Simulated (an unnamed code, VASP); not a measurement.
**PrBi in two plane-wave programs**

One calculation is typed for both programs; each brings its own data sets and cutoff. How far apart do they land? The cell comes out of the VASP series on this material, whose earlier steps may have relaxed, scaled or displaced it; both programs get it as it stands.

Method: plane waves, with VASP 6.6.1 beside it; relaxation of cell and atoms at PBEsol with D3(BJ), in the unnamed code.

In doubt: a part-filled 4f shell, where there is one, can sit in one of many states, so energies may not be the lowest and differences between runs may mislead; derivatives with an open 4f shell can jump between states, which bears on forces and vibrations.

## (1) The structure

The structure is cubic, space group Fm-3m (No. 225). The conventional cell has a = 6.310 Å, b = 6.310 Å, c = 6.310 Å, α = 90.00°, β = 90.00°, γ = 90.00°. Bi has 6 Pr at 3.16 Å nearest. Nearest to Pr lie 6 Bi at 3.16 Å. Farther neighbours are not listed.

## (2) VASP: relaxation of cell and atoms, PBEsol with D3(BJ)

The relaxed volume is the usual yardstick between codes: its relative difference is about their pressure difference at one cell divided by the bulk modulus.

Lines of VASP's logs that name or quote its potential files are left out.

Input file INCAR:

```
SYSTEM = PrBi
PREC = Accurate
ENCUT = 450
EDIFF = 1E-06
NELM = 150
ISMEAR = 1
SIGMA = 0.15
LREAL = .FALSE.
ALGO = Normal
GGA = PS
IVDW = 12
NBANDS = 21
ISPIN = 2
MAGMOM = 0 2
LMAXMIX = 6
AMIX = 0.2
BMIX = 1E-04
AMIX_MAG = 0.8
BMIX_MAG = 1E-04
LORBIT = 11
LWAVE = .FALSE.
LCHARG = .FALSE.
KPAR = 2
IBRION = 2
NSW = 50
ISIF = 3
EDIFFG = -0.01
```

Input file POSCAR:

```
PrBi
1.0
    0.0000000000      3.1551138831      3.1551138831
    3.1551138831      0.0000000000      3.1551138831
    3.1551138831      3.1551138831      0.0000000000
Bi Pr
1 1
Direct
    0.5000000000      0.5000000000      0.5000000000
    0.0000000000      0.0000000000      0.0000000000
```

Input file KPOINTS:

```
Automatic mesh
0
Gamma
12 12 12
0 0 0
```

PAW data sets: Bi_d and Pr (PBE family, release 64).

Launch:

```
$ mpirun -np 2 vasp_std
```

Numbers of over 12 decimals in the logs are rounded to 6 here.

What it wrote:

```text
[banner, memory and clock lines left out]
running    2 mpi-ranks, on    1 nodes
 distrk:  each k-point on    1 cores,    2 groups
 distr:  one band on    1 cores,    1 groups

 POSCAR found type information on POSCAR BiPr
 POSCAR found :  2 types and       2 ions
|                                                                             |
|               ----> ADVICE to this user running VASP <----                  |
|                                                                             |
|     You enforced a specific xc type in the INCAR file but a different       |
|     [... a line on the potential file left out ...]
|     I HOPE YOU KNOW WHAT YOU ARE DOING!                                     |
|                                                                             |

 LDA part: xc-table for (Slater+PW92), standard interpolation
 POSCAR, INCAR and KPOINTS ok, starting setup
 FFT: planning ... GRIDC
 FFT: planning ... GRID_SOFT
 FFT: planning ... GRID
 WAVECAR not read
 entering main loop
       N       E                     dE             d eps       ncg     rms          rms(c)
DAV:   1     0.275103186786E+03    0.27510E+03   -0.11728E+04  6648   0.229E+03
DAV:   2     0.211448140223E+02   -0.25396E+03   -0.24640E+03  7826   0.431E+02
DAV:   3    -0.119823407930E+02   -0.33127E+02   -0.31692E+02  9309   0.179E+02
DAV:   4    -0.137841626294E+02   -0.18018E+01   -0.17211E+01 10842   0.381E+01
DAV:   5    -0.138900802851E+02   -0.10592E+00   -0.10352E+00 10533   0.647E+00    0.323E+01
DAV:   6    -0.156893836350E+02   -0.17993E+01   -0.67289E+01  8920   0.525E+01    0.560E+01
DAV:   7    -0.121012411902E+02    0.35881E+01   -0.31955E+01 10276   0.574E+01    0.277E+01
DAV:   8    -0.121013695374E+02   -0.12835E-03   -0.81746E-01  9991   0.540E+00    0.227E+01
DAV:   9    -0.119197999149E+02    0.18157E+00   -0.29650E-01 10959   0.595E+00    0.125E+01
DAV:  10    -0.119240233530E+02   -0.42234E-02   -0.12601E-01 11096   0.284E+00    0.617E+00
DAV:  11    -0.119371640419E+02   -0.13141E-01   -0.44561E-02 11106   0.173E+00    0.374E+00
DAV:  12    -0.119406570243E+02   -0.34930E-02   -0.17192E-02 10303   0.125E+00    0.419E+00
DAV:  13    -0.118711042682E+02    0.69553E-01   -0.32974E-02 10181   0.224E+00    0.958E-01
DAV:  14    -0.119358906683E+02   -0.64786E-01   -0.36897E-02  9568   0.233E+00    0.171E+00
DAV:  15    -0.119418828940E+02   -0.59922E-02   -0.35138E-03 10358   0.807E-01    0.416E-01
DAV:  16    -0.119413481285E+02    0.53477E-03   -0.92814E-04 11176   0.384E-01    0.111E-01
DAV:  17    -0.119418870781E+02   -0.53895E-03   -0.32180E-04 10700   0.239E-01    0.849E-02
DAV:  18    -0.119418729422E+02    0.14136E-04   -0.34677E-05 10926   0.689E-02    0.679E-02
DAV:  19    -0.119418683582E+02    0.45840E-05   -0.18884E-05 10118   0.632E-02    0.267E-02
DAV:  20    -0.119418664065E+02    0.19518E-05   -0.58519E-06  8091   0.320E-02    0.123E-02
DAV:  21    -0.119418682647E+02   -0.18582E-05   -0.47741E-07  4163   0.146E-02    0.117E-02
DAV:  22    -0.119418690387E+02   -0.77403E-06   -0.41887E-07  3996   0.128E-02
   1 F= -.12982640E+02 E0= -.12980401E+02  d E =-.129826E+02  mag=     2.0007
 curvature:   0.00 expect dE= 0.000E+00 dE for cont linesearch  0.000E+00
 trial: gam= 0.00000 g(F)=  0.180E-58 g(S)=  0.550E-06 ort = 0.000E+00 (trialstep = 0.100E+01)
 search vector abs. value=  0.550E-06
 reached required accuracy - stopping structural energy minimisation
```

OUTCAR, selected parts (step 2):

```text
ion  position               nearest neighbor table
   1  0.500  0.500  0.500-   2 3.16   2 3.16   2 3.16   2 3.16   2 3.16   2 3.16
   2  0.000  0.000  0.000-   1 3.16   1 3.16   1 3.16   1 3.16   1 3.16   1 3.16

  LATTYP: Found a face centered cubic cell.
 ALAT       =     6.3102277662

 Subroutine GETGRP returns: Found 48 space group operations
 (whereof 48 operations were pure point group operations)

The static configuration has the point symmetry O_h .

 Found     72 irreducible k-points:

   k-points           NKPTS =     72   k-points in BZ     NKDIM =     72   number of bands    NBANDS=     21

   dimension x,y,z NGX =    32 NGY =   32 NGZ =   32
   dimension x,y,z NGXF=    64 NGYF=   64 NGZF=   64

   ENCUT  =  450.0 eV  33.07 Ry    5.75 a.u.   7.72  7.72  7.72*2*pi/ulx,y,z

   NELECT =      28.0000    total number of electrons

 k-points in reciprocal lattice and weights: Automatic mesh
   0.00000000  0.00000000  0.00000000       0.001
   0.08333333  0.00000000  0.00000000       0.005
   0.16666667  0.00000000  0.00000000       0.005
   0.25000000  0.00000000  0.00000000       0.005
   0.33333333  0.00000000  0.00000000       0.005
   0.41666667  0.00000000  0.00000000       0.005
   0.50000000  0.00000000  0.00000000       0.002
   0.08333333  0.08333333  0.00000000       0.003
   0.16666667  0.08333333  0.00000000       0.014
[...]
-0.33333333  0.50000000  0.16666667       0.007
  -0.25000000  0.50000000  0.25000000       0.003

 average (electrostatic) potential at core
       1-102.9489       2 -72.9009

 E-fermi :   6.6403

 spin component 1
 k-point     1 :       0.0000    0.0000    0.0000
  band No.  band energies     occupation
    ...
      9     -11.1891      1.00000
     10      -4.2235      1.00000
     11       6.2133      1.00021
     12       6.2133      1.00021
     13       6.2133      1.00021
     14       6.6589      0.39559
     15       6.6589      0.39559
     16       6.6589      0.39558
     17       6.8905     -0.01996
     18       7.8543     -0.00000
    ...

 k-point     2 :       0.0833    0.0000    0.0000
  band No.  band energies     occupation
    ...
      9     -11.1840      1.00000
     10      -4.1457      1.00000
     11       5.9992      1.00000
     12       6.1396      1.00001
     13       6.1396      1.00001
     14       6.6452      0.47234
     15       6.6452      0.47233
     16       6.6593      0.39356
     17       6.8792     -0.02339
     18       7.5072     -0.00000
    ...

 k-point     3 :       0.1667    0.0000    0.0000
  band No.  band energies     occupation
    ...
     11       5.3131      1.00000
     12       5.9005      1.00000
     13       5.9005      1.00000
     14       6.6144      0.64378
     15       6.6144      0.64377
     16       6.6606      0.38643
     17       6.8429     -0.03340
     18       7.1621     -0.00001
     19       7.3147     -0.00000
     20       7.3147     -0.00000
    ...

 k-point     4 :       0.2500    0.0000    0.0000
  band No.  band energies     occupation
    ...
     11       4.4284      1.00000
     12       5.5385      1.00000
     13       5.5385      1.00000
     14       6.5825      0.80058
     15       6.5825      0.80057
     16       6.6625      0.37597
     17       6.8060     -0.03286
     18       7.0678     -0.00021
     19       7.0714     -0.00019
     20       7.0714     -0.00019
    ...

 k-point     5 :       0.3333    0.0000    0.0000
  band No.  band energies     occupation
    ...
     11       3.6423      1.00000
     12       5.1914      1.00000
     13       5.1914      1.00000
     14       6.5582      0.89476
     15       6.5582      0.89475
     16       6.6644      0.36586
     17       6.7955     -0.02839
     18       6.9662     -0.00440
     19       6.9662     -0.00440
     20       7.0528     -0.00035
    ...

 k-point     6 :       0.4167    0.0000    0.0000
  band No.  band energies     occupation
    ...
     11       3.1019      1.00000
     12       4.9570      1.00000
     13       4.9570      1.00000
     14       6.5437      0.93870
     15       6.5437      0.93869
     16       6.6657      0.35883
     17       6.8000     -0.03063
     18       6.9230     -0.01140
     19       6.9230     -0.01140
     20       7.0569     -0.00031
    ...

 Edisp (eV)   -1.04077

  Total      -0.00276    -0.00276    -0.00276     0.00000     0.00000    -0.00000
  in kB      -0.07029    -0.07029    -0.07029     0.00000     0.00000    -0.00000
  external pressure =       -0.07 kB  Pullay stress =        0.00 kB

  energy-cutoff  :      450.00
  volume of cell :       62.82
      direct lattice vectors                 reciprocal lattice vectors
     0.000000000  3.155113883  3.155113883    -0.158472885  0.158472885  0.158472885
     3.155113883  0.000000000  3.155113883     0.158472885 -0.158472885  0.158472885
     3.155113883  3.155113883  0.000000000     0.158472885  0.158472885 -0.158472885

 POSITION                                       TOTAL-FORCE (eV/Angst)
 -----------------------------------------------------------------------------------
      3.15511      3.15511      3.15511         0.000000      0.000000      0.000000
      0.00000      0.00000      0.00000        -0.000000     -0.000000     -0.000000
 -----------------------------------------------------------------------------------
    total drift:                                0.000000     -0.000000      0.000000

  FREE ENERGIE OF THE ION-ELECTRON SYSTEM (eV)
  ---------------------------------------------------
  free  energy   TOTEN  =       -12.9826397475 eV

  energy  without entropy=      -12.9759244232  energy(sigma->0) =      -12.98040131

 reached required accuracy - stopping structural energy minimisation

 total charge
# of ion       s       p       d       f       tot
--------------------------------------------------
    1        1.436   1.759   9.888   0.000  13.084
    2        1.948   5.339   0.548   2.112   9.947
--------------------------------------------------
tot          3.384   7.099  10.436   2.112  23.031

 magnetization (x)
# of ion       s       p       d       f       tot
--------------------------------------------------
    1       -0.005  -0.072   0.005   0.000  -0.072
    2       -0.014  -0.040   0.027   1.934   1.906
--------------------------------------------------
tot         -0.019  -0.113   0.032   1.934   1.834

[... 6 further parts left out ...]
```

The cell holds one magnetic atom, so no antiferromagnetic order fits into it. Without U or exact exchange the f electrons of Pr come out too delocalised, which can shrink the cell and pin f bands at the Fermi level. LASPH is off, so gradient terms of the non-spherical density inside the spheres are left out; for open d or f shells this can shift gaps and moments. The run keeps the 48 symmetry operations of its start, so it cannot find a distortion of lower symmetry.

(Continued in part 2 of 2.)

[Lines on the potential files, build, host, timing and source positions are cut from VASP's logs without a mark.]

[Logs are printed without paths, hosts, clocks, repeated set-up lines and the standing remarks that a program may print on its own settings, such as how far it seeks lower states.]

[Hosts, paths, dates, database ids (printed as entryN), source tags and the programs' standing remarks are cut or masked in the printed files.]
